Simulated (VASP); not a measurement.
# Si (P6_3/mmc) in VASP: further runs

The runs below take Si through single point, with r2SCAN.

Everything below comes from runs of VASP 6.6.1. Logs are shortened: lines on timing, memory, paths and dates and some standing lists are left out, and cuts for length are marked.

### 1 Starting point

It takes space group P6_3/mmc (No. 194, hexagonal). Conventional cell: a = 3.806 Å, b = 3.806 Å, c = 6.290 Å, α = 90.00°, β = 90.00°, γ = 120.00°. Around Si (site symmetry 3m) lie 4 Si at 2.34 to 2.35 Å.

This isn't the form of Si at room conditions, which is diamond.

### 2 Single point, r2SCAN

File POSCAR:

```
Si
1.0
    3.8056031457      0.0000000000      0.0000000000
   -1.9028015729      3.2957490010      0.0000000000
    0.0000000000      0.0000000000      6.2901199008
Si
4
Direct
    0.6666666667      0.3333333333      0.9369905000
    0.3333333333      0.6666666667      0.4369905000
    0.6666666667      0.3333333333      0.5630095000
    0.3333333333      0.6666666667      0.0630095000
```

File INCAR.step1:

```
SYSTEM = Si
ALGO     = Normal         ! electronic algorithm
EDIFF    = 1E-4           ! SCF threshold, eV
ENCUT    = 520            ! plane-wave cutoff, eV
GGA      = PE             ! functional
ISMEAR   = -1             ! smearing method
LASPH    = .TRUE.         ! aspherical terms in the spheres
LCHARG   = .FALSE.        ! write CHGCAR
LREAL    = .FALSE.        ! projectors in reciprocal space
LWAVE    = .TRUE.         ! write WAVECAR
NBANDS   = 16             ! bands
NELM     = 60             ! most SCF steps
PREC     = Accurate       ! precision mode
SIGMA    = 0.05           ! smearing width, eV
```

File INCAR.step2:

```
SYSTEM = Si
ALGO     = Normal         ! electronic algorithm
EDIFF    = 1E-6           ! SCF threshold, eV
ENCUT    = 520            ! plane-wave cutoff, eV
ISIF     = 2              ! what is computed and relaxed
ISMEAR   = -1             ! smearing method
ISTART   = 1            
LASPH    = .TRUE.         ! aspherical terms in the spheres
LCHARG   = .FALSE.        ! write CHGCAR
LMIXTAU  = .TRUE.       
LREAL    = .FALSE.        ! projectors in reciprocal space
LWAVE    = .FALSE.        ! write WAVECAR
METAGGA  = R2SCAN         ! meta-GGA
NBANDS   = 16             ! bands
NELM     = 60             ! most SCF steps
PREC     = Accurate       ! precision mode
SIGMA    = 0.05           ! smearing width, eV
```

File KPOINTS:

```
k-points
0
G
  8 8 4
  0 0 0
```

Potentials or basis: VASP PAW PBE potentials, release 64 (Si).

The run is started by

```
> cat potpaw_PBE.64/Si/POTCAR > POTCAR
> cp INCAR.step1 INCAR
> mpirun -np 1 vasp_std > vasp.out
> cp INCAR.step2 INCAR
> mpirun -np 1 vasp_std > vasp.out
```

OUTCAR:

```text
SYSTEM = Si
   EDIFF = 1E-6
   ENCUT = 520
   ISIF = 2
   ISMEAR = -1
   ISTART = 1
   LASPH = .TRUE.
   LREAL = .FALSE.
   METAGGA = R2SCAN
   NELM = 60
   PREC = Accurate

 ion  position               nearest neighbor table
   1  0.667  0.333  0.937-   4 2.34   4 2.34   4 2.34   3 2.35
   2  0.333  0.667  0.437-   3 2.34   3 2.34   3 2.34   4 2.35
   3  0.667  0.333  0.563-   2 2.34   2 2.34   2 2.34   1 2.35
   4  0.333  0.667  0.063-   1 2.34   1 2.34   1 2.34   2 2.35

  LATTYP: Found a hexagonal cell.
 ALAT       =     3.8056031457
 C/A-ratio  =     1.6528575524

  Lattice vectors:

 A1 = (   3.8056031457,   0.0000000000,   0.0000000000)
 A2 = (  -1.9028015729,   3.2957490010,   0.0000000000)
 A3 = (   0.0000000000,   0.0000000000,   6.2901199008)

Analysis of symmetry for initial positions (statically):
=====================================================================
 Subroutine PRICEL returns:
 Original cell was already a primitive cell.

 Routine SETGRP: Setting up the symmetry group for a
 hexagonal supercell.

 Subroutine GETGRP returns: Found 24 space group operations
 (whereof 12 operations were pure point group operations)
 out of a pool of 24 trial point group operations.

The static configuration has the point symmetry D_3d.
 The point group associated with its full space group is D_6h.

Analysis of symmetry for dynamics (positions and initial velocities):
=====================================================================
 Subroutine PRICEL returns:
 Original cell was already a primitive cell.

 Routine SETGRP: Setting up the symmetry group for a
 hexagonal supercell.

 Subroutine GETGRP returns: Found 24 space group operations
 (whereof 12 operations were pure point group operations)
 out of a pool of 24 trial point group operations.

The dynamic configuration has the point symmetry D_3d.
 The point group associated with its full space group is D_6h.

 Subroutine INISYM returns: Found 24 space group operations
 (whereof 12 operations are pure point group operations),
 and found     1 'primitive' translations

----------------------------------------------------------------------------------------

                                     Primitive cell

  volume of cell :      78.8927

  direct lattice vectors                    reciprocal lattice vectors
     3.805603146  0.000000000  0.000000000     0.262770437  0.151710582  0.000000000
    -1.902801573  3.295749001  0.000000000     0.000000000  0.303421165  0.000000000
     0.000000000  0.000000000  6.290119901     0.000000000  0.000000000  0.158979481

  length of vectors
     3.805603146  3.805603146  6.290119901     0.303421165  0.303421165  0.158979481

  position of ions in fractional coordinates (direct lattice)
     0.666666667  0.333333333  0.936990500
     0.333333333  0.666666667  0.436990500
     0.666666667  0.333333333  0.563009500
     0.333333333  0.666666667  0.063009500

  ion indices of the primitive-cell ions
   primitive index   ion index
                 1           1
                 2           2
                 3           3
                 4           4

----------------------------------------------------------------------------------------

 KPOINTS: k-points

Automatic generation of k-mesh.
 Grid dimensions read from file:
 generate k-points for:    8    8    4

 Generating k-lattice:

  Cartesian coordinates                     Fractional coordinates (reciprocal lattice)
     0.032846305  0.018963823  0.000000000     0.125000000  0.000000000  0.000000000
     0.000000000  0.037927646  0.000000000     0.000000000  0.125000000  0.000000000
     0.000000000  0.000000000  0.039744870     0.000000000  0.000000000  0.250000000

  Length of vectors
     0.037927646  0.037927646  0.039744870

  Shift w.r.t. Gamma in fractional coordinates (k-lattice)
     0.000000000  0.000000000  0.000000000

 Subroutine IBZKPT returns following result:
 ===========================================

 Found     30 irreducible k-points:

 Following reciprocal coordinates:
            Coordinates               Weight
  0.000000  0.000000  0.000000      1.000000
  0.125000  0.000000  0.000000      6.000000
  0.250000  0.000000  0.000000      6.000000
  0.375000  0.000000  0.000000      6.000000
  0.500000  0.000000  0.000000      3.000000
  0.125000  0.125000  0.000000      6.000000
[... 16 lines left out ...]
  0.250000  0.000000  0.500000      6.000000
  0.375000  0.000000  0.500000      6.000000
 [... further k-points ...]
   k-points           NKPTS =     30   k-points in BZ     NKDIM =     30   number of bands    NBANDS=     16
   number of dos      NEDOS =    301   number of ions     NIONS =      4
   total plane-waves  NPLWV =  37632
   dimension x,y,z NGX =    28 NGY =   28 NGZ =   48
   dimension x,y,z NGXF=    56 NGYF=   56 NGZF=   96
   ions per type =               4
   NGX,Y,Z   is equivalent  to a cutoff of  12.23, 12.23, 12.69 a.u.
   NGXF,Y,Z  is equivalent  to a cutoff of  24.46, 24.46, 25.37 a.u.
 SYSTEM =  Si
   PREC   = accura    normal or accurate (medium, high low for compatibility)
   ISTART =      1    job   : 0-new  1-cont  2-samecut
   ICHARG =      0    charge: 1-file 2-atom 10-const
   ISPIN  =      1    spin polarized calculation?
   LNONCOLLINEAR =      F non collinear calculations
   LSORBIT =      F    spin-orbit coupling
   LASPH  =      T    aspherical Exc in radial PAW
   ENCUT  =  520.0 eV  38.22 Ry    6.18 a.u.   7.08  7.08 11.70*2*pi/ulx,y,z
   NELM   =     60;   NELMIN=  2; NELMDL=  0     # of ELM steps
   EDIFF  = 0.1E-05   stopping-criterion for ELM
   LREAL  =      F    real-space projection
   EDIFFG = 0.1E-04   stopping-criterion for IOM
   NSW    =      0    number of steps for IOM
   IBRION =     -1    ionic relax: 0-MD 1-quasi-New 2-CG
   NFREE  =      0    steps in history (QN), initial steepest desc. (CG)
   ISIF   =      2    stress and relaxation
   ISYM   =      2    0-nonsym 1-usesym 2-fastsym
   POTIM  = 0.5000    time-step for ionic-motion
   TEBEG  =    0.0;   TEEND  =   0.0 temperature during run
   PSTRESS=    0.0 pullay stress
   NELECT =      16.0000    total number of electrons
   NUPDOWN=      -1.0000    fix difference up-down
   EMIN   =  10.00;   EMAX   =-10.00  energy-range for DOS
   EFERMI =   0.00;   METHOD = LEGACY
   ISMEAR =    -1;   SIGMA  =   0.05  broadening in eV -4-tet -1-fermi 0-gaus
   EFERMI_NEDOS =   21; number of points for ismear=-14 and -15
   IALGO  =     38    algorithm
   IMIX   =      4    mixing-type and parameters
     AMIX     =   0.40;   BMIX     =  1.00
     AMIX_MAG =   1.60;   BMIX_MAG =  1.00
  volume/ion in A,a.u.               =      19.72       133.10
  Fermi-wavevector in a.u.,A,eV,Ry     =   0.961840  1.817613 12.587231  0.925135
  Thomas-Fermi vector in A             =   2.091246
   LORBIT       =      0    0 simple, 1 ext, 2 COOP (PROOUT), +10 PAW based schemes
   METAGGA = R2SCAN    functional components
   LHFCALC =     F    Hartree Fock is set to
   AEXX    =    0.0000 exact exchange contribution
   IVDW    =     0    specifies the selected vdW correction
   LEPSILON=     F    determine dielectric tensor
   LRPA    =     F    only Hartree local field effects (RPA)
 non-spin polarized calculation
  energy-cutoff  :      520.00
  volume of cell :       78.89
 maximum number of plane-waves:      2146
   NGX = 15   NGY = 15   NGZ = 23

 number of electron      15.9999999 magnetization

 Free energy of the ion-electron system (eV)
  ---------------------------------------------------
  ext. energy  EPLUGINS =         0.00000000
  ---------------------------------------------------
  free energy    TOTEN  =       -35.03631499 eV

  energy without entropy =      -35.03626946  energy(sigma->0) =      -35.03629223

 E-fermi :   6.4457     XC(G=0):  -9.9108

 val. band max:        6.1722258996   @ k =   0.0000   0.0000   0.0000
 cond. band min:       6.7436554069   @ k =   0.5000   0.0000   0.0000
 fundamental gap:      0.5714295074
 Fermi energy:         6.4457224854

 k-point     1 :       0.0000    0.0000    0.0000
  band No.  band energies     occupation
      1      -6.7560      2.00000
      2      -4.3010      2.00000
      3      -1.4674      2.00000
      4       4.5278      2.00000
      5       4.5278      2.00000
      6       5.7880      2.00000
[... 8 lines left out ...]
     15      10.6422      0.00000
     16      12.4214      0.00000

 k-point     2 :       0.1250    0.0000    0.0000
  band No.  band energies     occupation
      1      -6.5616      2.00000
      2      -4.1022      2.00000
      3      -1.3650      2.00000
      4       3.2204      2.00000
      5       4.1566      2.00000
      6       4.9524      2.00000
[... 8 lines left out ...]
     15      11.4892      0.00000
     16      11.8733      0.00000

 k-point     3 :       0.2500    0.0000    0.0000
  band No.  band energies     occupation
      1      -5.9911      2.00000
      2      -3.5159      2.00000
      3      -1.2472      2.00000
      4       1.4732      2.00000
      5       2.8985      2.00000
      6       3.5154      2.00000
[... 8 lines left out ...]
     15      12.5828      0.00000
     16      13.1179      0.00000

 k-point     4 :       0.3750    0.0000    0.0000
  band No.  band energies     occupation
      1      -5.1111      2.00000
      2      -2.5991      2.00000
      3      -1.9124      2.00000
      4       0.9439      2.00000
      5       0.9864      2.00000
      6       3.0452      2.00000
[... 8 lines left out ...]
     15      13.7634      0.00000
     16      14.3360      0.00000
[... 324 lines left out ...]
 k-point    22 :       0.1250    0.0000    0.5000
  band No.  band energies     occupation
      1      -5.7189      2.00000
      2      -5.7189      2.00000
      3       1.7255      2.00000
      4       1.7255      2.00000
      5       4.0261      2.00000
      6       4.0261      2.00000
[... 8 lines left out ...]
     15      12.6420      0.00000
     16      12.6420      0.00000

 k-point    23 :       0.2500    0.0000    0.5000
  band No.  band energies     occupation
      1      -5.1549      2.00000
      2      -5.1549      2.00000
      3       1.0292      2.00000
      4       1.0292      2.00000
      5       3.0724      2.00000
      6       3.0724      2.00000
[... 8 lines left out ...]
     15      12.8551      0.00000
     16      12.8551      0.00000

 k-point    24 :       0.3750    0.0000    0.5000
  band No.  band energies     occupation
      1      -4.2991      2.00000
      2      -4.2991      2.00000
      3      -0.5521      2.00000
      4      -0.5521      2.00000
      5       3.3183      2.00000
      6       3.3183      2.00000
[... 8 lines left out ...]
     15      14.6316      0.00000
     16      14.6316      0.00000

 [... further k-points ...]
[... 5 lines left out ...]
  --------------------------------------------------------------------------------------
  -------------------------------------------------------------------------------------
  Total        0.9526021      0.9526021      1.0530958     -0.0000000      0.0000000     -0.0000000
  in kB       19.3457498     19.3457498     21.3866091     -0.0000000      0.0000000     -0.0000000
  external PRESSURE =      20.0260362 kB  Pullay stress =       0.0000000 kB

 VOLUME and BASIS-vectors are now :
 -----------------------------------------------------------------------------
  energy-cutoff  :      520.00
  volume of cell :       78.89
      direct lattice vectors                 reciprocal lattice vectors
     3.805603146  0.000000000  0.000000000     0.262770437  0.151710582  0.000000000
    -1.902801573  3.295749001  0.000000000     0.000000000  0.303421165  0.000000000
     0.000000000  0.000000000  6.290119901     0.000000000  0.000000000  0.158979481

 POSITION                                       TOTAL-FORCE (eV/Angst)
 -----------------------------------------------------------------------------------
      1.90280      1.09858      5.89378        -0.000000      0.000000     -0.003468
     -0.00000      2.19717      2.74872         0.000000     -0.000000     -0.003468
      1.90280      1.09858      3.54140        -0.000000     -0.000000      0.003468
     -0.00000      2.19717      0.39634         0.000000     -0.000000      0.003468
 -----------------------------------------------------------------------------------
    total drift:                               -0.000000      0.000000     -0.000000

  FREE ENERGIE OF THE ION-ELECTRON SYSTEM (eV)
  ---------------------------------------------------
  free  energy   TOTEN  =       -35.0363149914 eV

  energy  without entropy=      -35.0362694614  energy(sigma->0) =      -35.03629223
```

Wall time 100 s (1 thread of AMD EPYC 7R43 (Zen 3), shared host); peak memory 0.16 GiB.

What came out:

```
Free energy            : -35.0363 eV
Pressure               : 2.0 GPa
Largest force          : 0.003 eV/Å
Band gap on the k mesh : 0.57 eV, indirect (least direct gap 1.43 eV)
```

Forces in eV/Å, atoms in the order of the input:
```
Si   0.000  0.000 -0.003
Si   0.000  0.000 -0.003
Si   0.000  0.000  0.003
Si   0.000  0.000  0.003
```

Stress tensor (GPa, compression positive):
```
1.93 0.00 0.00
0.00 1.93 0.00
0.00 0.00 2.14
```

Caveat: the PAW data sets were made with another functional, which shifts forces and pressure a little.

### 3 Single point, r2SCAN

This run uses another cell than the first one, of 20.13 Å³/atom, 1.020 times its volume.

File POSCAR:

```
Si
1.0
    3.8313174605      0.0000000000      0.0000000000
   -1.9156587303      3.3180182508      0.0000000000
    0.0000000000      0.0000000000      6.3326220002
Si
4
Direct
    0.6666666667      0.3333333333      0.9369905000
    0.3333333333      0.6666666667      0.4369905000
    0.6666666667      0.3333333333      0.5630095000
    0.3333333333      0.6666666667      0.0630095000
```

File INCAR.step1:

```
SYSTEM = Si
ALGO = Normal ; EDIFF = 1E-4
ENCUT = 520 ; GGA = PE
ISMEAR = -1 ; LASPH = .TRUE.
LCHARG = .FALSE. ; LREAL = .FALSE.
LWAVE = .TRUE. ; NBANDS = 16
NELM = 100 ; PREC = Accurate
SIGMA = 0.05
```

File INCAR.step2:

```
SYSTEM = Si
ALGO = Normal ; EDIFF = 1E-6
ENCUT = 520 ; ISIF = 2
ISMEAR = -1 ; ISTART = 1
LASPH = .TRUE. ; LCHARG = .FALSE.
LMIXTAU = .TRUE. ; LREAL = .FALSE.
LWAVE = .FALSE. ; METAGGA = R2SCAN
NBANDS = 16 ; NELM = 100
PREC = Accurate ; SIGMA = 0.05
```

KPOINTS is that of step 2.

Potentials or basis: VASP PAW PBE potentials, release 64 (Si).

The run is started by

```
> cat potpaw_PBE.64/Si/POTCAR > POTCAR
> cp INCAR.step1 INCAR
> mpirun -np 1 vasp_std > vasp.out
> cp INCAR.step2 INCAR
> mpirun -np 1 vasp_std > vasp.out
```

Run time: 1.7 min. Hardware: 1 thread of AMD EPYC 7R43 (Zen 3), shared host; peak memory 0.16 GiB.

It converged, with:

* Free energy: -35.0460 eV
* Pressure: 0.0 GPa
* Largest force: 0.005 eV/Å
* Band gap on the k mesh: 0.62 eV, indirect (least direct gap 1.37 eV)

Forces in eV/Å, atoms in the order of the input:
```
Si   0.000  0.000  0.005
Si   0.000  0.000  0.005
Si   0.000  0.000 -0.005
Si   0.000  0.000 -0.005
```

Stress tensor (GPa, compression positive):
```
-0.10  0.00  0.00
 0.00 -0.10  0.00
 0.00  0.00  0.06
```

Levels at points of the mesh, in eV from the valence-band top:
```
           k point  band 5  band 6  band 7  band 8  band 9  band 10  band 11  band 12
(0.00, 0.00, 0.00)   -1.61   -0.37    0.00    0.00    1.37     2.17     2.17     2.57
(0.50, 0.00, 0.00)   -4.87   -3.23   -3.10   -1.53    0.62     2.65     3.24     3.35
(0.00, 0.00, 0.50)   -0.98   -0.98   -0.98   -0.98    2.15     2.15     3.20     3.20
(0.50, 0.00, 0.50)   -2.58   -2.58   -2.56   -2.56    1.15     1.15     1.90     1.90
```

Caveat: the PAW data sets were made with another functional, which shifts forces and pressure a little. r2SCAN opens gaps a little over a GGA but as a rule still falls short of measured ones.
